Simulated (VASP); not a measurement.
# MgO (P-6m2) in VASP: further runs

Aim: see how the results for MgO move with the level of theory and the settings. Levels: PBEsol, r2SCAN. Tasks: single point.

All numbers are computed with VASP 6.6.1; they aren't measurements. Logs are shortened: lines on timing, memory, paths and dates and some standing lists are left out, and cuts for length are marked.

**1. The crystal as given**

The structure is hexagonal, space group P-6m2 (No. 187). The conventional cell has a = 2.909 Å, b = 2.909 Å, c = 2.657 Å, α = 90.00°, β = 90.00°, γ = 120.00°. Around Mg (site symmetry -6m2) lie 6 O at 2.14 Å. O (site symmetry -6m2) has 6 Mg at 2.14 Å as nearest neighbours.

Measurements of this composition are mostly on another form, of space group No. 225.

**2. Single point, PBEsol (strain zz of +0.005)**

INCAR

```
SYSTEM = MgO
ALGO = Normal ; EDIFF = 1E-6
ENCUT = 520 ; GGA = PS
ISIF = 2 ; ISMEAR = 0
LASPH = .True. ; LCHARG = .False.
LREAL = .False. ; LWAVE = .False.
NBANDS = 11 ; NELM = 100
PREC = Accurate ; SIGMA = 0.01
```

KPOINTS

```
k-points
0
Gamma
  9 9 8
  0 0 0
```

POSCAR

```
MgO
1.0
    2.9089386676     -0.0000002858      0.0000000000
   -1.4544690863      2.5192149271      0.0000000000
    0.0000000000      0.0000000000      2.6704941191
Mg O
1 1
Direct
    0.0000000000      0.0000000000      0.0000000000
    0.3333333333      0.6666666667      0.5000000000
```

Potentials or basis: VASP PAW PBE potentials, release 64 (Mg, O).

The run is started by

```
cat potpaw_PBE.64/Mg/POTCAR potpaw_PBE.64/O/POTCAR > POTCAR
mpirun -np 1 vasp_std > vasp.out
```

OUTCAR:

```text
SYSTEM = MgO
   EDIFF = 1E-6
   ENCUT = 520
   GGA = PS
   ISIF = 2
   ISMEAR = 0
   LASPH = .True.
   LREAL = .False.
   NELM = 100
   PREC = Accurate

 ion  position               nearest neighbor table
   1  0.000  0.000  0.000-   2 2.15   2 2.15   2 2.15   2 2.15   2 2.15   2 2.15
   2  0.333  0.667  0.500-   1 2.15   1 2.15   1 2.15   1 2.15   1 2.15   1 2.15

  LATTYP: Found a hexagonal cell.
 ALAT       =     2.9089386676
 C/A-ratio  =     0.9180303967

  Lattice vectors:

 A1 = (   2.9089386676,  -0.0000002858,   0.0000000000)
 A2 = (  -1.4544690863,   2.5192149271,   0.0000000000)
 A3 = (   0.0000000000,   0.0000000000,   2.6704941191)

Analysis of symmetry for initial positions (statically):
=====================================================================
 Subroutine PRICEL returns:
 Original cell was already a primitive cell.

 Routine SETGRP: Setting up the symmetry group for a
 hexagonal supercell.

 Subroutine GETGRP returns: Found 12 space group operations
 (whereof 12 operations were pure point group operations)
 out of a pool of 24 trial point group operations.

The static configuration has the point symmetry D_3h.

Analysis of symmetry for dynamics (positions and initial velocities):
=====================================================================
 Subroutine PRICEL returns:
 Original cell was already a primitive cell.

 Routine SETGRP: Setting up the symmetry group for a
 hexagonal supercell.

 Subroutine GETGRP returns: Found 12 space group operations
 (whereof 12 operations were pure point group operations)
 out of a pool of 24 trial point group operations.

The dynamic configuration has the point symmetry D_3h.

 Subroutine INISYM returns: Found 12 space group operations
 (whereof 12 operations are pure point group operations),
 and found     1 'primitive' translations

----------------------------------------------------------------------------------------

                                     Primitive cell

  volume of cell :      19.5700

  direct lattice vectors                    reciprocal lattice vectors
     2.908938668 -0.000000286  0.000000000     0.343768010  0.198474508  0.000000000
    -1.454469086  2.519214927  0.000000000     0.000000039  0.396949084  0.000000000
     0.000000000  0.000000000  2.670494119     0.000000000  0.000000000  0.374462536

  length of vectors
     2.908938668  2.908938668  2.670494119     0.396949084  0.396949084  0.374462536
[... 89 lines left out ...]
   POTIM  = 0.5000    time-step for ionic-motion
   TEBEG  =    0.0;   TEEND  =   0.0 temperature during run
   PSTRESS=    0.0 pullay stress
   NELECT =       8.0000    total number of electrons
   NUPDOWN=      -1.0000    fix difference up-down
   EMIN   =  10.00;   EMAX   =-10.00  energy-range for DOS
   EFERMI =   0.00;   METHOD = LEGACY
   ISMEAR =     0;   SIGMA  =   0.01  broadening in eV -4-tet -1-fermi 0-gaus
   EFERMI_NEDOS =   21; number of points for ismear=-14 and -15
   IALGO  =     38    algorithm
   IMIX   =      4    mixing-type and parameters
     AMIX     =   0.40;   BMIX     =  1.00
     AMIX_MAG =   1.60;   BMIX_MAG =  1.00
  volume/ion in A,a.u.               =       9.79        66.03
  Fermi-wavevector in a.u.,A,eV,Ry     =   1.214995  2.296007 20.085083  1.476212
  Thomas-Fermi vector in A             =   2.350396
   LORBIT       =      0    0 simple, 1 ext, 2 COOP (PROOUT), +10 PAW based schemes
   GGA     = PS    functional components
   LHFCALC =     F    Hartree Fock is set to
   AEXX    =    0.0000 exact exchange contribution
   IVDW    =     0    specifies the selected vdW correction
   LEPSILON=     F    determine dielectric tensor
   LRPA    =     F    only Hartree local field effects (RPA)
 non-spin polarized calculation
 Gauss-broadening in eV      SIGMA  =   0.01
  energy-cutoff  :      520.00
  volume of cell :       19.57
 maximum number of plane-waves:       549
 NGX is ok and might be reduce to    24
   NGX = 11   NGY = 11   NGZ =  9

 number of electron       7.9999994 magnetization

 Free energy of the ion-electron system (eV)
  ---------------------------------------------------
  ext. energy  EPLUGINS =         0.00000000
  ---------------------------------------------------
  free energy    TOTEN  =       -11.82328738 eV

  energy without entropy =      -11.82328738  energy(sigma->0) =      -11.82328738

 E-fermi :   3.4587     XC(G=0): -11.0655

 val. band max:        3.3165492301   @ k =   0.3333   0.3333   0.0000
 cond. band min:       6.4449574394   @ k =   0.0000   0.0000   0.0000
 fundamental gap:      3.1284082093
 Fermi energy:         3.4587154240

 k-point     1 :       0.0000    0.0000    0.0000
  band No.  band energies     occupation
      1     -14.1301      2.00000
      2       2.7736      2.00000
      3       2.7736      2.00000
      4       2.8922      2.00000
      5       6.4450      0.00000
      6      15.0971      0.00000
      7      19.0972      0.00000
      8      19.0972      0.00000
      9      23.3262      0.00000
     10      24.3544      0.00000
     11      26.0834      0.00000
[... 309 lines left out ...]
 k-point    24 :       0.3333    0.3333    0.1250
  band No.  band energies     occupation
      1     -12.7671      2.00000
      2      -0.2957      2.00000
      3      -0.2647      2.00000
      4       2.6761      2.00000
      5      11.5972      0.00000
      6      14.9440      0.00000
      7      15.7636      0.00000
      8      20.6338      0.00000
      9      21.0002      0.00000
     10      24.9578      0.00000
     11      27.5515      0.00000

 [... further k-points ...]

------------------------ aborting loop because EDIFF is reached ----------------------------------------

  FORCE on cell =-STRESS in cart. coord.  units (eV):
  Direction    XX          YY          ZZ          XY          YZ          ZX
  --------------------------------------------------------------------------------------
  -------------------------------------------------------------------------------------
  Total       -0.0370015     -0.0370015     -0.4035890      0.0000000      0.0000000     -0.0000000
  in kB       -3.0292720     -3.0292720    -33.0414089      0.0000000      0.0000000     -0.0000000
  external PRESSURE =     -13.0333177 kB  Pullay stress =       0.0000000 kB

 VOLUME and BASIS-vectors are now :
 -----------------------------------------------------------------------------
  energy-cutoff  :      520.00
  volume of cell :       19.57
      direct lattice vectors                 reciprocal lattice vectors
     2.908938668 -0.000000286  0.000000000     0.343768010  0.198474508  0.000000000
    -1.454469086  2.519214927  0.000000000     0.000000039  0.396949084  0.000000000
     0.000000000  0.000000000  2.670494119     0.000000000  0.000000000  0.374462536

 POSITION                                       TOTAL-FORCE (eV/Angst)
 -----------------------------------------------------------------------------------
      0.00000      0.00000      0.00000         0.000000     -0.000000      0.000000
      0.00000      1.67948      1.33525        -0.000000      0.000000      0.000000
 -----------------------------------------------------------------------------------
    total drift:                                0.000000     -0.000000     -0.000000

  FREE ENERGIE OF THE ION-ELECTRON SYSTEM (eV)
  ---------------------------------------------------
  free  energy   TOTEN  =       -11.8232873835 eV

  energy  without entropy=      -11.8232873835  energy(sigma->0) =      -11.82328738
```

stdout:

```text
POSCAR found type information on POSCAR MgO
 POSCAR found :  2 types and       2 ions
 scaLAPACK will be used
 -----------------------------------------------------------------------------
|                                                                             |
|                                                                             |
|     You enforced a specific xc type in the INCAR file but a different       |
|     I HOPE YOU KNOW WHAT YOU ARE DOING!                                     |
|                                                                             |
 -----------------------------------------------------------------------------

 LDA part: xc-table for (Slater+PW92), standard interpolation
 POSCAR, INCAR and KPOINTS ok, starting setup
 FFT: planning ... GRIDC
 FFT: planning ... GRID_SOFT
 FFT: planning ... GRID
 WAVECAR not read
 entering main loop
```

It took 5.6 s on 1 thread of Intel Xeon Platinum 8488C (Sapphire Rapids), shared host; peak memory 0.14 GiB.

Results:

```yaml
Free_energy: -11.8233 eV
Pressure: -1.3 GPa
Band_gap_on_the_k_mesh: 3.13 eV, indirect (least direct gap 3.55 eV)
```

Caveat: the PAW data sets were made with another functional, which shifts forces and pressure a little; an odd mesh through Γ misses points on the zone boundary, where band edges often lie.

**3. Single point, PBEsol (strain zz of -0.005)**

INCAR

```
ALGO = Normal
EDIFF = 1E-6
ENCUT = 520
GGA = PS
ISIF = 2
ISMEAR = 0
LASPH = True
LCHARG = False
LREAL = False
LWAVE = False
NBANDS = 11
NELM = 60
PREC = Accurate
SIGMA = 0.01
```

KPOINTS

```
k-points
0
Gamma
  9 9 8
```

Changes to POSCAR since step 2:

```diff
@@ -4,3 +4,3 @@
    -1.4544690863      2.5192149271      0.0000000000
-    0.0000000000      0.0000000000      2.6704941191
+    0.0000000000      0.0000000000      2.6439220383
 Mg O
```

Potentials or basis: VASP PAW PBE potentials, release 64 (Mg, O).

The run is started by

```
cat potpaw_PBE.64/Mg/POTCAR potpaw_PBE.64/O/POTCAR > POTCAR
mpirun -np 1 vasp_std > vasp.out
```

Run time: 5.6 s. Hardware: 1 thread of Intel Xeon Platinum 8488C (Sapphire Rapids), shared host; peak memory 0.13 GiB.

It converged, with:

```
Free energy            : -11.8237 eV
Pressure               : 0.4 GPa
Band gap on the k mesh : 3.15 eV, indirect (least direct gap 3.56 eV)
```

Stress tensor (GPa, compression positive):
```
-0.55  0.00  0.00
 0.00 -0.55  0.00
 0.00  0.00  2.32
```

Levels at points of the mesh, in eV from the valence-band top:
```tsv
k point	band 2	band 3	band 4	band 5	band 6	band 7
(0.00, 0.00, 0.00)	-0.68	-0.68	-0.41	3.15	11.79	15.65
(0.00, 0.00, 0.50)	-5.58	-0.14	-0.14	8.40	9.20	17.63
```

Caveat: the PAW data sets were made with another functional, which shifts forces and pressure a little; an odd mesh through Γ misses points on the zone boundary, where band edges often lie.

**4. Single point, r2SCAN**

Changes to POSCAR since step 3:

```diff
@@ -4,3 +4,3 @@
    -1.4544690863      2.5192149271      0.0000000000
-    0.0000000000      0.0000000000      2.6439220383
+    0.0000000000      0.0000000000      2.6572080787
 Mg O
```

INCAR.step1

```
SYSTEM = MgO
ALGO = Normal
EDIFF = 1E-4
ENCUT = 520
GGA = PE
ISMEAR = 0
LASPH = .True.
LCHARG = .False.
LREAL = .False.
LWAVE = .True.
NBANDS = 11
NELM = 80
PREC = Accurate
SIGMA = 0.01
```

INCAR.step2

```
SYSTEM = MgO
ALGO = Normal
EDIFF = 1E-6
ENCUT = 520
ISIF = 2
ISMEAR = 0
ISTART = 1
LASPH = .True.
LCHARG = .True.
LELF = .True.
LMIXTAU = .True.
LREAL = .False.
LVHAR = .True.
LWAVE = .False.
METAGGA = R2SCAN
NBANDS = 11
NELM = 80
PREC = Accurate
SIGMA = 0.01
```

KPOINTS

```
k-points
0
Gamma
  9 9 8
  0 0 0
```

The run is started by

```
cat potpaw_PBE.64/Mg/POTCAR potpaw_PBE.64/O/POTCAR > POTCAR
cp INCAR.step1 INCAR
mpirun -np 1 vasp_std > vasp.out
cp INCAR.step2 INCAR
mpirun -np 1 vasp_std > vasp.out
```

It took 24 s on 1 thread of Intel Xeon Platinum 8488C (Sapphire Rapids), shared host; peak memory 0.14 GiB.

The run converged. Its results:

| Quantity | Value |
| --- | --- |
| Free energy | -15.4118 eV |
| Pressure | -2.3 GPa |
| Band gap on the k mesh | 3.99 eV, indirect (least direct gap 4.41 eV) |

Stress tensor (GPa, compression positive):
```
-2.00  0.00  0.00
 0.00 -2.00  0.00
 0.00  0.00 -2.95
```

Levels at points of the mesh, in eV from the valence-band top:
```
           k point  band 2  band 3  band 4  band 5  band 6  band 7
(0.00, 0.00, 0.00)   -0.63   -0.63   -0.42    3.99   12.99   16.85
(0.00, 0.00, 0.50)   -5.48   -0.09   -0.09    9.46   10.15   18.81
```

Caveat: the PAW data sets were made with another functional, which shifts forces and pressure a little; an odd mesh through Γ misses points on the zone boundary, where band edges often lie.

**5. Overview**

```tsv
level	cell	gap on the mesh (eV)	pressure (GPa)
PBEsol	strain zz of +0.005	3.13	-1.3
PBEsol	strain zz of -0.005	3.15	0.4
r2SCAN	as given	3.99	-2.3
```

Alike in all rows: task single point; potentials or basis VASP PAW PBE potentials, release 64 (Mg, O); no spin polarisation; k mesh 9 × 9 × 8; cutoff (eV) 520; smearing gaussian 0.01 eV.

Caveats: the PAW data sets were made with another functional, which shifts forces and pressure a little; an odd mesh through Γ misses points on the zone boundary, where band edges often lie.

Total energies depend on the potentials used, so only differences within one code and one set of settings carry meaning.
